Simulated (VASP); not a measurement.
# ZrHg (P4/mmm) in VASP: notebook, part 2 of 2

VASP 6.6.1.

### 3 Single point, PBEsol (21.70 Å³/atom)

This run uses another cell than the first one, of 21.70 Å³/atom.

File INCAR:

```
SYSTEM = ZrHg
ALGO     = Fast           ! electronic algorithm
EDIFF    = 1E-6           ! SCF threshold, eV
ENCUT    = 520            ! plane-wave cutoff, eV
GGA      = PS             ! functional
ISIF     = 2              ! what is computed and relaxed
ISMEAR   = 0              ! smearing method
LASPH    = .True.         ! aspherical terms in the spheres
LCHARG   = .False.        ! write CHGCAR
LREAL    = .False.        ! projectors in reciprocal space
LWAVE    = .False.        ! write WAVECAR
NBANDS   = 19             ! bands
NELM     = 80             ! most SCF steps
PREC     = Accurate       ! precision mode
SIGMA    = 0.1            ! smearing width, eV
```

File KPOINTS:

```
k-points
0
Gamma
  14 14 10
  0 0 0
```

File POSCAR:

```
ZrHg
1.0
    3.1735829635      0.0000000000      0.0000000000
    0.0000000000      3.1735829635      0.0000000000
    0.0000000000      0.0000000000      4.3091640273
Zr Hg
1 1
Direct
    0.5000000000      0.5000000000      0.5000000000
    0.0000000000      0.0000000000      0.0000000000
```

Potentials or basis: VASP PAW PBE potentials, release 64 (Zr_sv, Hg).

Started as:

```
$ cat potpaw_PBE.64/Zr_sv/POTCAR potpaw_PBE.64/Hg/POTCAR > POTCAR
$ mpirun -np 1 vasp_std > vasp.out
```

OUTCAR:

```text
SYSTEM = ZrHg
   EDIFF = 1E-6
   ENCUT = 520
   GGA = PS
   ISIF = 2
   ISMEAR = 0
   LASPH = .True.
   LREAL = .False.
   NELM = 80
   PREC = Accurate

 ion  position               nearest neighbor table
   1  0.500  0.500  0.500-   2 3.11   2 3.11   2 3.11   2 3.11   2 3.11   2 3.11   2 3.11   2 3.11

   2  0.000  0.000  0.000-   1 3.11   1 3.11   1 3.11   1 3.11   1 3.11   1 3.11   1 3.11   1 3.11

  LATTYP: Found a simple tetragonal cell.
 ALAT       =     3.1735829635
 C/A-ratio  =     1.3578230274

  Lattice vectors:

 A1 = (   3.1735829635,   0.0000000000,   0.0000000000)
 A2 = (   0.0000000000,   3.1735829635,   0.0000000000)
 A3 = (   0.0000000000,   0.0000000000,   4.3091640273)

Analysis of symmetry for initial positions (statically):
=====================================================================
 Subroutine PRICEL returns:
 Original cell was already a primitive cell.

 Routine SETGRP: Setting up the symmetry group for a
 simple tetragonal supercell.

 Subroutine GETGRP returns: Found 16 space group operations
 (whereof 16 operations were pure point group operations)
 out of a pool of 16 trial point group operations.

The static configuration has the point symmetry D_4h.

[... 160 lines left out ...]
  energy without entropy =      -10.20466677  energy(sigma->0) =      -10.21074877

 E-fermi :   6.5697     XC(G=0): -11.5599

 val. band max:        6.5685200529   @ k =   0.2143   0.1429   0.4000
 cond. band min:       6.5699289039   @ k =   0.2143   0.0714   0.0000
 fundamental gap:      0.0014088510
 Fermi energy:         6.5696885848

 k-point     1 :       0.0000    0.0000    0.0000
  band No.  band energies     occupation
      1     -42.3979      2.00000
      2     -20.5643      2.00000
      3     -20.1012      2.00000
      4     -20.1012      2.00000
      5      -2.0640      2.00000
      6      -1.4725      2.00000
[... 505 lines left out ...]
      6      -0.8881      2.00000
[... 11 lines left out ...]
     18      14.4780      0.00000
     19      16.2428      0.00000

 [... further k-points ...]

------------------------ aborting loop because EDIFF is reached ----------------------------------------

  FORCE on cell =-STRESS in cart. coord.  units (eV):
  Direction    XX          YY          ZZ          XY          YZ          ZX
  --------------------------------------------------------------------------------------
  -------------------------------------------------------------------------------------
  Total       -1.5016080     -1.5016080     -1.5439557      0.0000000     -0.0000000      0.0000000
  in kB      -55.4337715    -55.4337715    -56.9970908      0.0000000     -0.0000000      0.0000000
  external PRESSURE =     -55.9548779 kB  Pullay stress =       0.0000000 kB

 VOLUME and BASIS-vectors are now :
 -----------------------------------------------------------------------------
  energy-cutoff  :      520.00
  volume of cell :       43.40
      direct lattice vectors                 reciprocal lattice vectors
     3.173582963  0.000000000  0.000000000     0.315101263  0.000000000  0.000000000
     0.000000000  3.173582963  0.000000000     0.000000000  0.315101263  0.000000000
     0.000000000  0.000000000  4.309164027     0.000000000  0.000000000  0.232063573

 POSITION                                       TOTAL-FORCE (eV/Angst)
 -----------------------------------------------------------------------------------
      1.58679      1.58679      2.15458         0.000000      0.000000      0.000000
      0.00000      0.00000      0.00000         0.000000      0.000000      0.000000
 -----------------------------------------------------------------------------------
    total drift:                                0.000000      0.000000     -0.000000

  FREE ENERGIE OF THE ION-ELECTRON SYSTEM (eV)
  ---------------------------------------------------
  free  energy   TOTEN  =       -10.2168307741 eV

  energy  without entropy=      -10.2046667730  energy(sigma->0) =      -10.21074877
```

OSZICAR:

```text
N       E                     dE             d eps       ncg     rms          rms(c)
DAV:   1     0.200866233965E+03    0.20087E+03   -0.13168E+04  8368   0.126E+03
DAV:   2    -0.115288679476E+01   -0.20202E+03   -0.19664E+03  8857   0.354E+02
DAV:   3    -0.107146537635E+02   -0.95618E+01   -0.94563E+01 13638   0.671E+01
DAV:   4    -0.109421399313E+02   -0.22749E+00   -0.22652E+00  9971   0.747E+00
DAV:   5    -0.109464249602E+02   -0.42850E-02   -0.42846E-02 10802   0.845E-01    0.106E+01
RMM:   6    -0.103221792439E+02    0.62425E+00   -0.10189E+00  8412   0.778E+00    0.543E+00
RMM:   7    -0.102187350202E+02    0.10344E+00   -0.31813E-01  9311   0.324E+00    0.167E+00
RMM:   8    -0.102166360201E+02    0.20990E-02   -0.36734E-02 10899   0.118E+00    0.787E-01
RMM:   9    -0.102164496513E+02    0.18637E-03   -0.73277E-03 11588   0.599E-01    0.111E-01
RMM:  10    -0.102167011262E+02   -0.25147E-03   -0.23307E-03 12333   0.287E-01    0.682E-02
RMM:  11    -0.102167870958E+02   -0.85970E-04   -0.69576E-04 12864   0.138E-01    0.584E-02
RMM:  12    -0.102168166211E+02   -0.29525E-04   -0.24352E-04 12289   0.102E-01    0.320E-02
RMM:  13    -0.102168205366E+02   -0.39154E-05   -0.95240E-05 12034   0.610E-02    0.406E-03
RMM:  14    -0.102168261295E+02   -0.55930E-05   -0.39360E-05 10963   0.304E-02    0.279E-03
RMM:  15    -0.102168287499E+02   -0.26204E-05   -0.18135E-05  8866   0.191E-02    0.206E-03
RMM:  16    -0.102168301307E+02   -0.13808E-05   -0.95905E-06  8030   0.127E-02    0.932E-04
RMM:  17    -0.102168307741E+02   -0.64338E-06   -0.52966E-06  6315   0.869E-03
   1 F= -.10216831E+02 E0= -.10210749E+02  d E =-.121640E-01
```

Wall time 53 s (1 thread of Intel Xeon 6975P-C (Granite Rapids), shared host); peak memory 0.29 GiB.

What came out:

```
Free energy            : -10.2168 eV
Pressure               : -5.6 GPa
Band gap on the k mesh : zero (bands 12 and 13 overlap by 1.30 eV)
```

Stress tensor (GPa, compression positive):
```
-5.54  0.00  0.00
 0.00 -5.54  0.00
 0.00  0.00 -5.70
```

Caveat: the cell stands under tension; the PAW data sets were made with another functional, which shifts forces and pressure a little; spin-orbit coupling is left out, which moves the levels of the heavy elements.

### 4 Relaxation of shape and atoms at fixed volume, PBEsol (19.24 Å³/atom)

This run uses another cell than the first one, of 19.24 Å³/atom.

File INCAR:

```
PREC = Accurate
ENCUT = 600
EDIFF = 1E-7
ISMEAR = 0
SIGMA = 0.1
LREAL = False
LASPH = True
NELM = 60
ALGO = Fast
ISIF = 4
LWAVE = False
LCHARG = False
GGA = PS
IBRION = 2
NSW = 50
EDIFFG = -0.01
```

File KPOINTS:

```
Automatic mesh
0
Gamma
  14 14 10
```

File POSCAR:

```
ZrHg
1.0
    3.0334369470      0.0000000000      0.0000000000
    0.0000000000      3.0334369470      0.0000000000
    0.0000000000      0.0000000000      4.1825850613
Zr Hg
1 1
Direct
    0.5000000000      0.5000000000      0.5000000000
    0.0000000000      0.0000000000      0.0000000000
```

Started as:

```
$ cat potpaw_PBE.64/Zr_sv/POTCAR potpaw_PBE.64/Hg/POTCAR > POTCAR
$ mpirun -np 1 vasp_std > vasp.out
```

Wall time 1.8 min (1 thread of Intel Xeon 6975P-C (Granite Rapids), shared host); peak memory 0.31 GiB.

The run converged. Its results:

* Free energy: -10.1889 eV
* Energy gained by relaxing: 0.1 meV/atom
* Ionic steps: 3
* Pressure after relaxing: 8.8 GPa
* Band gap on the k mesh: zero (bands 12 and 13 overlap by 1.59 eV)

Step by step:
| step | energy change (eV) | largest force (eV/Å) | pressure (GPa) | volume (Å³) |
| --- | --- | --- | --- | --- |
| 1 | 0.0000 | 0.0000 | 8.89 | 38.49 |
| 2 | -0.0002 | 0.0000 | 8.86 | 38.49 |
| 3 | -0.0002 | 0.0000 | 8.82 | 38.49 |

Final structure:
```cif
data_structure
_symmetry_space_group_name_H-M 'P 1'
_symmetry_Int_Tables_number 1
_cell_length_a 3.0271
_cell_length_b 3.0271
_cell_length_c 4.2000
_cell_angle_alpha 90.000
_cell_angle_beta 90.000
_cell_angle_gamma 90.000
_cell_volume 38.49
loop_
_atom_site_label
_atom_site_type_symbol
_atom_site_fract_x
_atom_site_fract_y
_atom_site_fract_z
_atom_site_occupancy
Zr1 Zr 0.50000 0.50000 0.50000 1
Hg1 Hg 0.00000 0.00000 0.00000 1
```

Levels at points of the mesh, in eV from the Fermi level:
```
           k point  band 8  band 9  band 10  band 11  band 12  band 13  band 14  band 15  band 16
(0.00, 0.00, 0.00)   -7.31   -7.31    -6.77    -1.04    -0.75     1.27     3.68     3.68     4.90
(0.50, 0.00, 0.00)   -7.40   -7.11    -3.98    -3.51    -1.83    -0.76     1.92     3.45     6.88
(0.50, 0.50, 0.00)   -7.90   -6.06    -2.87     0.62     0.62     1.72     1.72     2.22     4.90
(0.00, 0.00, 0.50)   -7.19   -6.76    -6.61    -4.72    -1.40     0.95     2.20     2.20     4.79
(0.50, 0.00, 0.50)   -7.33   -7.25    -4.24    -1.57    -0.56     0.02     2.70     3.29     3.78
(0.50, 0.50, 0.50)   -7.05   -6.06    -3.14    -2.35    -2.35     0.42     2.87     6.64     7.55
```

Caveat: the PAW data sets were made with another functional, which shifts forces and pressure a little; spin-orbit coupling is left out, which moves the levels of the heavy elements.

### 5 Relaxation of shape and atoms at fixed volume, PBEsol (19.86 Å³/atom)

This run uses another cell than the first one, of 19.86 Å³/atom.

File INCAR:

```
ALGO = Fast
EDIFF = 1E-7
EDIFFG = -0.01
ENCUT = 600
GGA = PS
IBRION = 2
ISIF = 4
ISMEAR = 0
LASPH = T
LCHARG = F
LREAL = F
LWAVE = F
NELM = 100
NSW = 50
PREC = Accurate
SIGMA = 0.1
```

File KPOINTS:

```
k-points
0
Gamma
  14 14 10
```

File POSCAR:

```
ZrHg
1.0
    3.0714039476      0.0000000000      0.0000000000
    0.0000000000      3.0714039476      0.0000000000
    0.0000000000      0.0000000000      4.2100255416
Zr Hg
1 1
Direct
    0.5000000000      0.5000000000      0.5000000000
    0.0000000000      0.0000000000      0.0000000000
```

Started as:

```
$ cat potpaw_PBE.64/Zr_sv/POTCAR potpaw_PBE.64/Hg/POTCAR > POTCAR
$ mpirun -np 1 vasp_std > vasp.out
```

Wall time 2.8 min (1 thread of Intel Xeon 6975P-C (Granite Rapids), shared host); peak memory 0.33 GiB.

The run converged. Its results:

| Item | Value |
| --- | --- |
| Free energy | -10.2391 eV |
| Energy gained by relaxing | 0.0 meV/atom |
| Ionic steps | 3 |
| Pressure after relaxing | 4.3 GPa |
| Band gap on the k mesh | zero (bands 12 and 13 overlap by 1.50 eV) |

Final structure:
```
Zr Hg
1.0
     3.06599    0.00000    0.00000
     0.00000    3.06599    0.00000
     0.00000    0.00000    4.22491
Zr Hg
1 1
Direct
  0.50000 0.50000 0.50000
  0.00000 0.00000 0.00000
```

Levels at points of the mesh, in eV from the Fermi level:
```csv
k point,band 10,band 11,band 12,band 13,band 14,band 15
"(0.00, 0.00, 0.00)",-6.71,-0.97,-0.71,1.29,3.54,3.54
"(0.50, 0.00, 0.00)",-3.86,-3.56,-1.69,-0.70,1.87,3.32
"(0.50, 0.50, 0.00)",-2.87,0.60,0.60,1.67,1.67,2.09
"(0.00, 0.00, 0.50)",-6.50,-4.63,-1.30,1.02,2.12,2.12
"(0.50, 0.00, 0.50)",-4.23,-1.49,-0.53,-0.03,2.62,3.18
"(0.50, 0.50, 0.50)",-2.98,-2.24,-2.24,0.27,2.82,6.35
```

Caveat: the PAW data sets were made with another functional, which shifts forces and pressure a little; spin-orbit coupling is left out, which moves the levels of the heavy elements.

### 6 Overview

| task | cell | cutoff (eV) | gap on the mesh (eV) | pressure (GPa) |
| --- | --- | --- | --- | --- |
| single point | a = 3.138, b = 3.138, c = 4.282 Å, 2 atoms | 520 | none | -2.8 |
| single point | a = 3.174, b = 3.174, c = 4.309 Å, 2 atoms | 520 | none | -5.6 |
| relaxation of shape and atoms at fixed volume | relaxed from a = 3.033, b = 3.033, c = 4.183 Å, 2 atoms | 600 | none | 8.8 |
| relaxation of shape and atoms at fixed volume | relaxed from a = 3.071, b = 3.071, c = 4.210 Å, 2 atoms | 600 | none | 4.3 |

Alike in all rows: level PBEsol; potentials or basis VASP PAW PBE potentials, release 64 (Zr_sv, Hg); no spin polarisation; k mesh 14 × 14 × 10; smearing gaussian 0.1 eV.

Caveats: the PAW data sets were made with another functional, which shifts forces and pressure a little; spin-orbit coupling is left out, which moves the levels of the heavy elements; the cell stands under tension (at least some runs).

Total energies depend on the potentials used, so only differences within one code and one set of settings carry meaning.
